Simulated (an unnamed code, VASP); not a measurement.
## SbPt: VASP beside the unnamed code

Aim: how closely do two programs agree when they are given the same cell, functional and k mesh? The cell is taken from a series of VASP runs on this material, whose earlier steps may have relaxed, scaled or displaced it; both programs get it as it stands.

Calculated with the unnamed code; plane waves, with VASP 6.6.1 beside it; relaxation of cell and atoms at LDA.

### Step 1. The starting structure

It takes space group P6_3/mmc (No. 194, hexagonal). Conventional cell: a = 4.140 Å, b = 4.140 Å, c = 5.454 Å, α = 90.00°, β = 90.00°, γ = 120.00°. Pt has 2 Pt at 2.73 Å and 6 Sb at 2.75 Å nearest. Nearest to Sb lie 6 Pt at 2.75 Å. Farther neighbours are not listed.

### Step 2. VASP: relaxation of cell and atoms, LDA

The relaxed volume is the usual yardstick between codes: its relative difference is about their pressure difference at one cell divided by the bulk modulus.

Lines of VASP's logs that name or quote its potential files are left out.

INCAR

```
SYSTEM = SbPt
PREC = Accurate
ENCUT = 450
EDIFF = 1E-06
NELM = 100
ISMEAR = 0
SIGMA = 0.05
LREAL = .FALSE.
ALGO = Normal
GGA = CA
NBANDS = 21
LASPH = .TRUE.
LORBIT = 11
LWAVE = .FALSE.
LCHARG = .FALSE.
KPAR = 8
IBRION = 2
NSW = 50
ISIF = 3
EDIFFG = -0.006
```

POSCAR

```
SbPt
1.0
    4.1399838568      0.0000000000      0.0000000000
   -2.0699919283      3.5853311912      0.0000000000
    0.0000000000      0.0000000000      5.4538004018
Pt Sb
2 2
Direct
    0.0000000000      0.0000000000      0.5000000000
    0.0000000000      0.0000000000      0.0000000000
    0.6666666667      0.3333333333      0.7500000000
    0.3333333333      0.6666666667      0.2500000000
```

KPOINTS

```
Automatic mesh
0
Gamma
9 9 6
0 0 0
```

Potentials, in the order of the species: Pt and Sb (LDA family, release 64).

Command:

```sh
$ mpirun -np 8 vasp_std
```

Numbers of over 12 decimals in the logs are rounded to 6 here.

The program printed:

```text
[banner, memory and clock lines left out]
running    8 mpi-ranks, on    1 nodes
 distrk:  each k-point on    1 cores,    8 groups
 distr:  one band on    1 cores,    1 groups

 POSCAR found type information on POSCAR PtSb
 POSCAR found :  2 types and       4 ions
|                                                                             |
|           W    W    AA    RRRRR   N    N  II  N    N   GGGG   !!!           |
|           W    W   A  A   R    R  NN   N  II  NN   N  G    G  !!!           |
|           W    W  A    A  R    R  N N  N  II  N N  N  G       !!!           |
|           W WW W  AAAAAA  RRRRR   N  N N  II  N  N N  G  GGG   !            |
|           WW  WW  A    A  R   R   N   NN  II  N   NN  G    G                |
|           W    W  A    A  R    R  N    N  II  N    N   GGGG   !!!           |
|                                                                             |
|     For optimal performance we recommend to set                             |
|       NCORE = 2 up to number-of-cores-per-socket                            |
|     NCORE specifies how many cores store one orbital (NPAR=cpu/NCORE).      |
|     This setting can greatly improve the performance of VASP for DFT.       |
|     The default, NCORE=1 might be grossly inefficient on modern             |
|     multi-core architectures or massively parallel machines. Do your        |
|     Unfortunately you need to use the default for GW and RPA                |
|     calculations (for HF NCORE is supported but not extensively tested      |
|     yet).                                                                   |
|                                                                             |

 LDA part: xc-table for (Slater(with rela. corr.)+CA(PZ))
 , standard interpolation
 POSCAR, INCAR and KPOINTS ok, starting setup
 FFT: planning ... GRIDC
 FFT: planning ... GRID_SOFT
 FFT: planning ... GRID
 WAVECAR not read
 entering main loop
       N       E                     dE             d eps       ncg     rms          rms(c)
DAV:   1     0.160538752659E+03    0.16054E+03   -0.11342E+04  2032   0.110E+03
DAV:   2    -0.193833490302E+02   -0.17992E+03   -0.17010E+03  2448   0.228E+02
DAV:   3    -0.268879095674E+02   -0.75046E+01   -0.72851E+01  2437   0.509E+01
DAV:   4    -0.269911487894E+02   -0.10324E+00   -0.10307E+00  2216   0.645E+00
DAV:   5    -0.269927033683E+02   -0.15546E-02   -0.15544E-02  2413   0.839E-01    0.138E+01
DAV:   6    -0.264911892433E+02    0.50151E+00   -0.19020E+00  2201   0.108E+01    0.709E+00
DAV:   7    -0.263786254682E+02    0.11256E+00   -0.24939E-01  2109   0.396E+00    0.362E+00
DAV:   8    -0.263446425027E+02    0.33983E-01   -0.85387E-02  2221   0.223E+00    0.347E-01
DAV:   9    -0.263441576550E+02    0.48485E-03   -0.27125E-03  2189   0.328E-01    0.214E-01
DAV:  10    -0.263439568889E+02    0.20077E-03   -0.88727E-04  2191   0.191E-01    0.432E-02
DAV:  11    -0.263439532543E+02    0.36346E-05   -0.21604E-05  2337   0.343E-02    0.190E-02
DAV:  12    -0.263439536029E+02   -0.34865E-06   -0.11697E-06  1475   0.820E-03
   1 F= -.26343954E+02 E0= -.26342938E+02  d E =-.263440E+02
 curvature:   0.00 expect dE= 0.000E+00 dE for cont linesearch  0.000E+00
 trial: gam= 0.00000 g(F)=  0.610E-47 g(S)=  0.314E-04 ort = 0.000E+00 (trialstep = 0.100E+01)
 search vector abs. value=  0.314E-04
 bond charge predicted
       N       E                     dE             d eps       ncg     rms          rms(c)
DAV:   1    -0.263442414042E+02   -0.28815E-03   -0.50758E-03  2126   0.577E-01    0.112E-01
DAV:   2    -0.263439659068E+02    0.27550E-03   -0.13663E-03  2121   0.311E-01    0.483E-02
DAV:   3    -0.263439396638E+02    0.26243E-04   -0.70904E-05  2091   0.694E-02    0.225E-02
DAV:   4    -0.263439342224E+02    0.54413E-05   -0.20287E-05  2180   0.206E-02    0.553E-03
DAV:   5    -0.263439340584E+02    0.16405E-06   -0.14857E-06  1226   0.966E-03
   2 F= -.26343934E+02 E0= -.26342934E+02  d E =0.195446E-04
 trial-energy change:    0.000020  1 .order    0.000017   -0.000031    0.000065
 step:   0.3260(harm=  0.3260)  dis= 0.00000  next Energy=   -26.343959 (dE=-0.512E-05)
 bond charge predicted
       N       E                     dE             d eps       ncg     rms          rms(c)
DAV:   1    -0.263440949164E+02   -0.16069E-03   -0.22950E-03  2126   0.388E-01    0.761E-02
DAV:   2    -0.263439714366E+02    0.12348E-03   -0.61106E-04  2121   0.208E-01    0.318E-02
DAV:   3    -0.263439593150E+02    0.12122E-04   -0.31594E-05  2081   0.465E-02    0.151E-02
DAV:   4    -0.263439567840E+02    0.25310E-05   -0.96424E-06  2119   0.142E-02    0.351E-03
DAV:   5    -0.263439567059E+02    0.78088E-07   -0.66551E-07  1038   0.649E-03
   3 F= -.26343957E+02 E0= -.26342946E+02  d E =-.310300E-05
 curvature:  -0.16 expect dE=-0.913E-07 dE for cont linesearch -0.694E-07
 trial: gam= 0.00000 g(F)=  0.148E-47 g(S)=  0.560E-06 ort =-0.366E-05 (trialstep = 0.865E+00)
 search vector abs. value=  0.560E-06
 reached required accuracy - stopping structural energy minimisation
```

From OUTCAR (step 2):

```text
ion  position               nearest neighbor table
   1  0.000  0.000  0.500-   2 2.73   2 2.73   4 2.75   3 2.75   4 2.75   3 2.75   3 2.75   4 2.75

  LATTYP: Found a hexagonal cell.
 ALAT       =     4.1399838568
 C/A-ratio  =     1.3173482290

 Subroutine GETGRP returns: Found 24 space group operations
 (whereof 12 operations were pure point group operations)

The static configuration has the point symmetry D_3d.
 The point group associated with its full space group is D_6h.

 Found     48 irreducible k-points:

   k-points           NKPTS =     48   k-points in BZ     NKDIM =     48   number of bands    NBANDS=     21

   dimension x,y,z NGX =    30 NGY =   30 NGZ =   40
   dimension x,y,z NGXF=    60 NGYF=   60 NGZF=   80

   ENCUT  =  450.0 eV  33.07 Ry    5.75 a.u.   7.16  7.16  9.43*2*pi/ulx,y,z

   NELECT =      30.0000    total number of electrons

 k-points in reciprocal lattice and weights: Automatic mesh
   0.00000000  0.00000000  0.00000000       0.002
   0.11111111  0.00000000  0.00000000       0.012
   0.22222222 -0.00000000  0.00000000       0.012
   0.33333333  0.00000000  0.00000000       0.012
   0.44444444 -0.00000000  0.00000000       0.012
   0.11111111  0.11111111  0.00000000       0.012
   0.22222222  0.11111111  0.00000000       0.025
   0.33333333  0.11111111  0.00000000       0.025
   0.44444444  0.11111111  0.00000000       0.012
[...]
0.33333333  0.22222222  0.50000000       0.025
   0.33333333  0.33333333  0.50000000       0.004

 average (electrostatic) potential at core
       1 -64.4115       2 -64.4115       3 -84.0270       4 -84.0270

 E-fermi :  10.0685

 k-point     1 :       0.0000    0.0000    0.0000
  band No.  band energies     occupation
    ...
     10       6.4660      2.00000
     11       7.9252      2.00000
     12       7.9252      2.00000
     13       9.9584      1.99816
     14       9.9584      1.99816
     15      10.8752      0.00000
     16      12.3933      0.00000
     17      12.4347      0.00000
     18      13.6564      0.00000
     19      13.6564      0.00000
    ...

 k-point     2 :       0.1111    0.0000    0.0000
  band No.  band energies     occupation
    ...
     10       6.5182      2.00000
     11       7.9007      2.00000
     12       7.9264      2.00000
     13       9.0169      2.00000
     14       9.7205      2.00000
     15      10.7664      0.00000
     16      12.0114      0.00000
     17      12.5479      0.00000
     18      13.4965      0.00000
     19      13.8775      0.00000
    ...

 k-point     3 :       0.2222   -0.0000    0.0000
  band No.  band energies     occupation
    ...
     10       6.6556      2.00000
     11       7.6546      2.00000
     12       7.8479      2.00000
     13       7.9305      2.00000
     14       9.0423      2.00000
     15      10.3282      0.00000
     16      11.1716      0.00000
     17      12.6159      0.00000
     18      13.6098      0.00000
     19      13.8901      0.00000
    ...

  Total       -0.0047586     -0.0047586     -0.0010734     -0.0000000      0.0000000     -0.0000000
  in kB       -0.0941489     -0.0941489     -0.0212365     -0.0000000      0.0000000     -0.0000000
  external PRESSURE =      -0.0698447 kB  Pullay stress =       0.0000000 kB

  energy-cutoff  :      450.00
  volume of cell :       80.98
      direct lattice vectors                 reciprocal lattice vectors
     4.140444349  0.000000000 -0.000000000     0.241519971  0.139441620  0.000000000
    -2.070222174  3.585729989  0.000000000    -0.000000000  0.278883241  0.000000000
    -0.000000000 -0.000000000  5.454480388     0.000000000 -0.000000000  0.183335520

 POSITION                                       TOTAL-FORCE (eV/Angst)
 -----------------------------------------------------------------------------------
     -2.07022      3.58573      2.72724         0.000000     -0.000000     -0.000000
     -2.07022      3.58573      0.00000         0.000000      0.000000     -0.000000
      2.07022      1.19524      4.09086        -0.000000     -0.000000      0.000000
     -0.00000      2.39049      1.36362        -0.000000      0.000000     -0.000000
 -----------------------------------------------------------------------------------
    total drift:                               -0.000000      0.000000      0.000000

  FREE ENERGIE OF THE ION-ELECTRON SYSTEM (eV)
  ---------------------------------------------------
  free  energy   TOTEN  =       -26.3439567059 eV

  energy  without entropy=      -26.3419343982  energy(sigma->0) =      -26.34294555

 reached required accuracy - stopping structural energy minimisation

 total charge
# of ion       s       p       d       tot
------------------------------------------
    1        0.686   0.579   8.212   9.477
    2        0.686   0.579   8.212   9.477
    3        1.162   1.164   0.084   2.410
    4        1.162   1.164   0.084   2.410
--------------------------------------------------
tot          3.695   3.487  16.590  23.772

[... 3 further parts left out ...]
```

CONTCAR:

```
SbPt
   1.00000000000000
     4.1404443485320108    0.0000000000000128   -0.0000000000000000
    -2.0702221741659832    3.5857299887381320    0.0000000000000000
    -0.0000000000000000   -0.0000000000000000    5.4544803880507180
  Pt              Sb
     2     2
Direct
     0.0000000000000000    1.0000000000000000    0.5000000000000000
     0.0000000000000000    1.0000000000000000    0.0000000000000000
     0.6666666667000030    0.3333333332999970    0.7500000000000000
     0.3333333332999970    0.6666666667000030    0.2500000000000000
```

The run keeps the 24 symmetry operations of its start, so it cannot find a distortion of lower symmetry.

[end of part 1 of 2]

[Lines on the potential files, build, host, timing and source positions are cut from VASP's logs without a mark.]

[Logs are printed without paths, hosts, clocks, repeated set-up lines and the standing remarks that a program may print on its own settings, such as how far it seeks lower states.]

[Hosts, paths, dates, database ids (printed as entryN), source tags and the programs' standing remarks are cut or masked in the printed files.]
